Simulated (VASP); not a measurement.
**Band gap of TeO2 at several levels of theory**

How does the band gap of TeO2 depend on the functional? The starting structure is a measured crystal structure from the Crystallography Open Database. The atoms were first relaxed with LDA in that cell, in a run that isn't shown, and the relaxed structure is the one below. Meshes and data sets differ where the inputs say so.

Method: Kohn-Sham DFT with plane waves and PAW; LDA, PBE, r2SCAN, TB-mBJ, LDA + spin-orbit coupling, r2SCAN + spin-orbit coupling and TB-mBJ + spin-orbit coupling, in VASP 6.6.1.

## (1) The starting structure

It takes space group P4_12_12 (No. 92, tetragonal). The conventional cell has a = 4.808 Å, b = 4.808 Å, c = 7.612 Å, α = 90.00°, β = 90.00°, γ = 90.00°. Nearest to Te lie 4 O at 1.90 to 2.12 Å. Nearest to O lie 2 Te at 1.90 to 2.12 Å. Farther neighbours and most contacts between anions are not listed.

As a file:

```cif
data_structure
_symmetry_space_group_name_H-M 'P 1'
_symmetry_Int_Tables_number 1
_cell_length_a 4.8082
_cell_length_b 4.8082
_cell_length_c 7.6120
_cell_angle_alpha 90.000
_cell_angle_beta 90.000
_cell_angle_gamma 90.000
_cell_volume 175.98
loop_
_atom_site_label
_atom_site_type_symbol
_atom_site_fract_x
_atom_site_fract_y
_atom_site_fract_z
_atom_site_occupancy
Te1 Te 0.52342 0.47658 0.75000 1
Te2 Te 0.97658 0.97658 0.50000 1
Te3 Te 0.47658 0.52342 0.25000 1
Te4 Te 0.02342 0.02342 0.00000 1
O5 O 0.25477 0.14011 0.81090 1
O6 O 0.35989 0.75477 0.06090 1
O7 O 0.74523 0.85989 0.31090 1
O8 O 0.64011 0.24523 0.56090 1
O9 O 0.75477 0.35989 0.93910 1
O10 O 0.85989 0.74523 0.68910 1
O11 O 0.24523 0.64011 0.43910 1
O12 O 0.14011 0.25477 0.18910 1
```

## (2) Bands with LDA

LDA, the lowest rung, knows the local density alone.

Input file INCAR:

```
SYSTEM = TeO2
PREC = Accurate
ENCUT = 460
EDIFF = 1E-06
NELM = 100
ISMEAR = 0
SIGMA = 0.03
LREAL = .FALSE.
ALGO = Normal
GGA = CA
NBANDS = 64
LORBIT = 11
LWAVE = .FALSE.
LCHARG = .FALSE.
KPAR = 8
NCORE = 2
LASPH = .TRUE.
```

Input file POSCAR:

```
TeO2
1.0
    4.8082000000      0.0000000000      0.0000000000
    0.0000000000      4.8082000000      0.0000000000
    0.0000000000      0.0000000000      7.6120000000
Te O
4 8
Direct
    0.5234175013      0.4765824987      0.7500000000
    0.9765824987      0.9765824987      0.5000000000
    0.4765824987      0.5234175013      0.2500000000
    0.0234175013      0.0234175013      0.0000000000
    0.2547656940      0.1401051468      0.8108979313
    0.3598948532      0.7547656940      0.0608979313
    0.7452343060      0.8598948532      0.3108979313
    0.6401051468      0.2452343060      0.5608979313
    0.7547656940      0.3598948532      0.9391020687
    0.8598948532      0.7452343060      0.6891020687
    0.2452343060      0.6401051468      0.4391020687
    0.1401051468      0.2547656940      0.1891020687
```

Input file KPOINTS:

```
Automatic mesh
0
Gamma
4 4 4
0 0 0
```

Input file KPOINTS_OPT:

```
Line mode
8
Line-mode
Reciprocal
  0.00000000   0.00000000   0.00000000 GAMMA
  0.00000000   0.50000000   0.00000000 X

  0.00000000   0.50000000   0.00000000 X
  0.50000000   0.50000000   0.00000000 M

  0.50000000   0.50000000   0.00000000 M
  0.00000000   0.00000000   0.00000000 GAMMA

  0.00000000   0.00000000   0.00000000 GAMMA
  0.00000000   0.00000000   0.50000000 Z

  0.00000000   0.00000000   0.50000000 Z
  0.00000000   0.50000000   0.50000000 R

  0.00000000   0.50000000   0.50000000 R
  0.50000000   0.50000000   0.50000000 A

  0.50000000   0.50000000   0.50000000 A
  0.00000000   0.00000000   0.50000000 Z

  0.00000000   0.50000000   0.00000000 X
  0.00000000   0.50000000   0.50000000 R

  0.50000000   0.50000000   0.00000000 M
  0.50000000   0.50000000   0.50000000 A
```

Potentials, in the order of the species: Te and O (LDA family, release 64).

Command:

```sh
> mpirun -np 16 vasp_std
```

What it wrote:

```text
[banner, memory and clock lines left out]
running   16 mpi-ranks, on    1 nodes
 distrk:  each k-point on    2 cores,    8 groups
 distr:  one band on    2 cores,    1 groups

 POSCAR found type information on POSCAR TeO
 POSCAR found :  2 types and      12 ions
 LDA part: xc-table for (Slater(with rela. corr.)+CA(PZ))
 , standard interpolation
 POSCAR, INCAR and KPOINTS ok, starting setup
 FFT: planning ... GRIDC
 FFT: planning ... GRID_SOFT
 FFT: planning ... GRID
 WAVECAR not read
 entering main loop
       N       E                     dE             d eps       ncg     rms          rms(c)
DAV:   1     0.357387206280E+03    0.35739E+03   -0.31806E+04  2304   0.928E+02
DAV:   2    -0.602123404483E+02   -0.41760E+03   -0.39847E+03  2880   0.226E+02
DAV:   3    -0.882388469828E+02   -0.28027E+02   -0.27682E+02  2752   0.582E+01
DAV:   4    -0.885221878286E+02   -0.28334E+00   -0.28319E+00  2648   0.656E+00
DAV:   5    -0.885267136438E+02   -0.45258E-02   -0.45257E-02  2592   0.787E-01    0.518E+01
DAV:   6    -0.740798016533E+02    0.14447E+02   -0.39469E+01  2456   0.285E+01    0.234E+01
DAV:   7    -0.738413396698E+02    0.23846E+00   -0.53072E+00  2592   0.773E+00    0.239E+01
DAV:   8    -0.737493763603E+02    0.91963E-01   -0.29479E-01  2560   0.219E+00    0.168E+01
DAV:   9    -0.736961727037E+02    0.53204E-01   -0.12239E-01  2712   0.169E+00    0.222E+00
DAV:  10    -0.736854298432E+02    0.10743E-01   -0.27667E-02  2472   0.701E-01    0.351E+00
DAV:  11    -0.736845197635E+02    0.91008E-03   -0.40382E-03  2632   0.227E-01    0.141E+00
DAV:  12    -0.736845038228E+02    0.15941E-04   -0.16272E-04  2656   0.488E-02    0.742E-01
DAV:  13    -0.736842696685E+02    0.23415E-03   -0.37633E-04  2552   0.856E-02    0.103E-01
DAV:  14    -0.736842720394E+02   -0.23709E-05   -0.34993E-05  2584   0.194E-02    0.603E-02
DAV:  15    -0.736842665080E+02    0.55314E-05   -0.19407E-05  2648   0.192E-02    0.943E-02
DAV:  16    -0.736842670400E+02   -0.53201E-06   -0.21081E-06  1904   0.481E-03
   1 F= -.73684267E+02 E0= -.73684267E+02  d E =-.475529E-19
 Start KPOINTS_OPT (optional k-point list driver)
k-point batch [1-18\72]
       N       E                     dE             ncg
DAV:   1     0.467335591891E+04   -0.19080E+05     2304
DAV:   2    -0.241968823930E+04   -0.70930E+04     2904
DAV:   3    -0.289714991454E+04   -0.47746E+03     2808
DAV:   4    -0.290258535815E+04   -0.54354E+01     2672
DAV:   5    -0.290269411647E+04   -0.10876E+00     2832
DAV:   6    -0.290269707711E+04   -0.29606E-02     2696
DAV:   7    -0.290269718685E+04   -0.10974E-03     2808
DAV:   8    -0.290269719121E+04   -0.43595E-05     2264
DAV:   9    -0.290269719141E+04   -0.19700E-06     1648
[...]
k-point batch [55-72\72]
       N       E                     dE             ncg
DAV:   1     0.475612029959E+04   -0.24280E+05     2304
DAV:   2    -0.239626549473E+04   -0.71524E+04     2904
DAV:   3    -0.288605251116E+04   -0.48979E+03     2816
DAV:   4    -0.289177882564E+04   -0.57263E+01     2656
DAV:   5    -0.289189245459E+04   -0.11363E+00     2848
DAV:   6    -0.289189549345E+04   -0.30389E-02     2704
DAV:   7    -0.289189560510E+04   -0.11166E-03     2816
DAV:   8    -0.289189560897E+04   -0.38672E-05     2176
DAV:   9    -0.289189560915E+04   -0.17857E-06     1584
```

It took 35 s on 16 MPI ranks of Intel Xeon 6975P-C (Granite Rapids), shared host; peak memory 4.3 GiB; 6.1 min of CPU time.

Lines that name or quote the potential files are left out of all logs, and their timing lines are given in words.

From OUTCAR (step 2):

```text
ion  position               nearest neighbor table
   1  0.523  0.477  0.750-   8 1.90   9 1.90   5 2.12  10 2.12
   2  0.977  0.977  0.500-   7 1.90  10 1.90   8 2.12  11 2.12
   3  0.477  0.523  0.250-   6 1.90  11 1.90   7 2.12  12 2.12
   4  0.023  0.023  0.000-   5 1.90  12 1.90   9 2.12   6 2.12
   5  0.255  0.140  0.811-   4 1.90   1 2.12
   6  0.360  0.755  0.061-   3 1.90   4 2.12
   7  0.745  0.860  0.311-   2 1.90   3 2.12
   8  0.640  0.245  0.561-   1 1.90   2 2.12
   9  0.755  0.360  0.939-   1 1.90   4 2.12
  10  0.860  0.745  0.689-   2 1.90   1 2.12
  11  0.245  0.640  0.439-   3 1.90   2 2.12
  12  0.140  0.255  0.189-   4 1.90   3 2.12

  LATTYP: Found a simple tetragonal cell.
 ALAT       =     4.8082000000
 C/A-ratio  =     1.5831288216

 Subroutine GETGRP returns: Found  8 space group operations
 (whereof  2 operations were pure point group operations)

The static configuration has the point symmetry C_2 .
 The point group associated with its full space group is D_4 .

 Found     18 irreducible k-points:

   k-points           NKPTS =     18   k-points in BZ     NKDIM =     18   number of bands    NBANDS=     64

   dimension x,y,z NGX =    36 NGY =   36 NGZ =   54
   dimension x,y,z NGXF=    72 NGYF=   72 NGZF=  108

   ENCUT  =  460.0 eV  33.81 Ry    5.81 a.u.   8.41  8.41 13.31*2*pi/ulx,y,z

   NELECT =      72.0000    total number of electrons

 k-points in reciprocal lattice and weights: Automatic mesh
   0.00000000  0.00000000  0.00000000       0.016
   0.25000000  0.00000000  0.00000000       0.062
   0.50000000  0.00000000  0.00000000       0.031
   0.25000000  0.25000000  0.00000000       0.062
   0.50000000  0.25000000  0.00000000       0.062
   0.50000000  0.50000000  0.00000000       0.016
   0.00000000  0.00000000  0.25000000       0.031
   0.25000000  0.00000000  0.25000000       0.125
   0.50000000  0.00000000  0.25000000       0.062
[...]
0.50000000  0.25000000  0.50000000       0.062
   0.50000000  0.50000000  0.50000000       0.016

 average (electrostatic) potential at core
       1 -91.0208       2 -91.0208       3 -91.0208       4 -91.0208       5 -70.4967
       6 -70.4967       7 -70.4967       8 -70.4967       9 -70.4967      10 -70.4967
      11 -70.4967      12 -70.4967

 E-fermi :   4.8381

 k-point     1 :       0.0000    0.0000    0.0000
  band No.  band energies     occupation
    ...
     32       3.4069      2.00000
     33       3.7392      2.00000
     34       3.7392      2.00000
     35       3.9729      2.00000
     36       4.3923      2.00000
     37       7.8372      0.00000
     38       8.8984      0.00000
     39       8.8984      0.00000
     40       9.1850      0.00000
     41       9.9349      0.00000
    ...

 k-point     2 :       0.2500    0.0000    0.0000
  band No.  band energies     occupation
    ...
     32       3.5335      2.00000
     33       3.7977      2.00000
     34       3.9902      2.00000
     35       4.0736      2.00000
     36       4.6541      2.00000
     37       7.8685      0.00000
     38       8.5366      0.00000
     39       8.6995      0.00000
     40       9.2010      0.00000
     41      10.0648      0.00000
    ...

 k-point     3 :       0.5000    0.0000    0.0000
  band No.  band energies     occupation
    ...
     32       3.4722      2.00000
     33       3.9859      2.00000
     34       3.9859      2.00000
     35       4.6062      2.00000
     36       4.6062      2.00000
     37       8.0336      0.00000
     38       8.0336      0.00000
     39       8.9337      0.00000
     40       8.9337      0.00000
     41      10.0679      0.00000
    ...

  Total       -3.3396233     -3.3396233     -5.5248407      0.0000000      0.0000000      0.0000000
  in kB      -30.4049458    -30.4049458    -50.2998298      0.0000000      0.0000000      0.0000000
  external PRESSURE =     -37.0365738 kB  Pullay stress =       0.0000000 kB

  energy-cutoff  :      460.00
  volume of cell :      175.98
      direct lattice vectors                 reciprocal lattice vectors
     4.808200000  0.000000000  0.000000000     0.207978038  0.000000000  0.000000000
     0.000000000  4.808200000  0.000000000     0.000000000  0.207978038  0.000000000
     0.000000000  0.000000000  7.612000000     0.000000000  0.000000000  0.131371519

 POSITION                                       TOTAL-FORCE (eV/Angst)
 -----------------------------------------------------------------------------------
      2.51670      2.29150      5.70900        -0.010984      0.010984     -0.000000
      4.69560      4.69560      3.80600         0.010984      0.010984      0.000000
      2.29150      2.51670      1.90300         0.010984     -0.010984     -0.000000
      0.11260      0.11260      0.00000        -0.010984     -0.010984      0.000000
      1.22496      0.67365      6.17256         0.002108      0.004039      0.005068
      1.73045      3.62906      0.46356        -0.004039      0.002108      0.005068
      3.58324      4.13455      2.36656        -0.002108     -0.004039      0.005068
      3.07775      1.17914      4.26956         0.004039     -0.002108      0.005068
      3.62906      1.73045      7.14844         0.002108     -0.004039     -0.005068
      4.13455      3.58324      5.24544        -0.004039     -0.002108     -0.005068
      1.17914      3.07775      3.34244        -0.002108      0.004039     -0.005068
      0.67365      1.22496      1.43944         0.004039      0.002108     -0.005068
 -----------------------------------------------------------------------------------
    total drift:                                0.000000     -0.000000     -0.000000

  FREE ENERGIE OF THE ION-ELECTRON SYSTEM (eV)
  ---------------------------------------------------
  free  energy   TOTEN  =       -73.6842670400 eV

  energy  without entropy=      -73.6842670400  energy(sigma->0) =      -73.68426704

 total charge
# of ion       s       p       d       tot
------------------------------------------
    1        1.467   1.450   0.263   3.180
    2        1.467   1.450   0.263   3.180
    3        1.467   1.450   0.263   3.180
    4        1.467   1.450   0.263   3.180
    5        1.578   3.438   0.000   5.016
    6        1.578   3.438   0.000   5.016
    7        1.578   3.438   0.000   5.016
    8        1.578   3.438   0.000   5.016
    9        1.578   3.438   0.000   5.016
   10        1.578   3.438   0.000   5.016
   11        1.578   3.438   0.000   5.016
   12        1.578   3.438   0.000   5.016
--------------------------------------------------
tot         18.497  33.301   1.052  52.849

[... 3 further parts left out ...]
```

Spin-orbit coupling is off here; with elements this heavy it can split and shift levels by tenths of an eV. At this level the cell is under a tension of 3.7 GPa, so at these settings it is away from equilibrium.

LDA gives a least gap of 2.880 eV, and a least direct gap of 2.964 eV.

## (3) Bands with PBE

PBE, the usual starting point, adds the gradient of the density.

INCAR: that of step 2 with these lines changed.

```diff
@@ -9,3 +9,3 @@
 ALGO = Normal
-GGA = CA
+GGA = PE
 NBANDS = 64
```

POSCAR is that of step 2.

KPOINTS is that of step 2.

KPOINTS_OPT is that of step 2.

PAW data sets: Te and O (PBE family, release 64).

Command:

```sh
> mpirun -np 16 vasp_std
```

What it wrote:

```text
[banner, memory and clock lines left out]
running   16 mpi-ranks, on    1 nodes
[...]
LDA part: xc-table for (Slater+PW92), standard interpolation
 POSCAR, INCAR and KPOINTS ok, starting setup
[...]
entering main loop
       N       E                     dE             d eps       ncg     rms          rms(c)
DAV:   1     0.368678364850E+03    0.36868E+03   -0.31995E+04  2304   0.929E+02
DAV:   2    -0.511502093534E+02   -0.41983E+03   -0.40077E+03  2896   0.228E+02
DAV:   3    -0.791088517899E+02   -0.27959E+02   -0.27623E+02  2744   0.584E+01
DAV:   4    -0.793828865086E+02   -0.27403E+00   -0.27390E+00  2656   0.647E+00
[...]
DAV:  17    -0.643245661294E+02   -0.12381E-05   -0.22640E-07  1440   0.215E-03    0.439E-02
DAV:  18    -0.643245671793E+02   -0.10499E-05   -0.33598E-07  1368   0.246E-03    0.139E-02
DAV:  19    -0.643245674781E+02   -0.29876E-06   -0.50191E-08  1344   0.866E-04
   1 F= -.64324567E+02 E0= -.64324567E+02  d E =-.129896E-10
 Start KPOINTS_OPT (optional k-point list driver)
k-point batch [1-18\72]
       N       E                     dE             ncg
DAV:   1     0.494009469689E+04   -0.18813E+05     2304
DAV:   2    -0.218222448829E+04   -0.71223E+04     2896
DAV:   3    -0.265662745175E+04   -0.47440E+03     2792
DAV:   4    -0.266193078620E+04   -0.53033E+01     2664
DAV:   5    -0.266203444535E+04   -0.10366E+00     2784
DAV:   6    -0.266203746945E+04   -0.30241E-02     2704
DAV:   7    -0.266203758352E+04   -0.11408E-03     2776
DAV:   8    -0.266203758802E+04   -0.44997E-05     2280
DAV:   9    -0.266203758822E+04   -0.19904E-06     1656
[...]
k-point batch [55-72\72]
       N       E                     dE             ncg
DAV:   1     0.502496019403E+04   -0.24011E+05     2304
DAV:   2    -0.215729175526E+04   -0.71823E+04     2896
DAV:   3    -0.264575438236E+04   -0.48846E+03     2824
DAV:   4    -0.265134924226E+04   -0.55949E+01     2656
DAV:   5    -0.265145781920E+04   -0.10858E+00     2848
DAV:   6    -0.265146092913E+04   -0.31099E-02     2704
DAV:   7    -0.265146104508E+04   -0.11595E-03     2784
DAV:   8    -0.265146104955E+04   -0.44726E-05     2192
DAV:   9    -0.265146104975E+04   -0.19650E-06     1592
```

The job ended after 38 s (16 MPI ranks; peak memory 4.7 GiB; 6.6 min of CPU time).

From OUTCAR (step 3):

```text
  Total        4.9673144      4.9673144      4.0117024      0.0000000      0.0000000      0.0000000
  in kB       45.2239411     45.2239411     36.5237584      0.0000000      0.0000000      0.0000000
  external PRESSURE =      42.3238802 kB  Pullay stress =       0.0000000 kB

 POSITION                                       TOTAL-FORCE (eV/Angst)
 -----------------------------------------------------------------------------------
      2.51670      2.29150      5.70900        -0.318111      0.318111      0.000000
      4.69560      4.69560      3.80600         0.318111      0.318111      0.000000
      2.29150      2.51670      1.90300         0.318111     -0.318111     -0.000000
      0.11260      0.11260      0.00000        -0.318111     -0.318111      0.000000
      1.22496      0.67365      6.17256         0.098139     -0.040749     -0.195456
      1.73045      3.62906      0.46356         0.040749      0.098139     -0.195456
      3.58324      4.13455      2.36656        -0.098139      0.040749     -0.195456
      3.07775      1.17914      4.26956        -0.040749     -0.098139     -0.195456
      3.62906      1.73045      7.14844         0.098139      0.040749      0.195456
      4.13455      3.58324      5.24544         0.040749     -0.098139      0.195456
      1.17914      3.07775      3.34244        -0.098139     -0.040749      0.195456
      0.67365      1.22496      1.43944        -0.040749      0.098139      0.195456
 -----------------------------------------------------------------------------------
    total drift:                                0.000000     -0.000000     -0.000000

  FREE ENERGIE OF THE ION-ELECTRON SYSTEM (eV)
  ---------------------------------------------------
  free  energy   TOTEN  =       -64.3245674781 eV

  energy  without entropy=      -64.3245674780  energy(sigma->0) =      -64.32456748

[... 2 parts as in an earlier step ...]

[... 1 further part left out ...]
[key lines of the parts left out:]
E-fermi :   5.0092
```

PBE gives a least gap of 2.959 eV, and a least direct gap of 3.037 eV. The least gap is +0.079 eV from that of LDA.

(Part 1 of 3 ends here.)

[Lines on the potential files, build, host, timing and source positions are cut from VASP's logs without a mark.]

[Logs are printed without paths, hosts, clocks, repeated set-up lines and the standing remarks that a program may print on its own settings, such as how far it seeks lower states.]

[Hosts, paths, dates, database ids (printed as entryN), source tags and the programs' standing remarks are cut or masked in the printed files.]
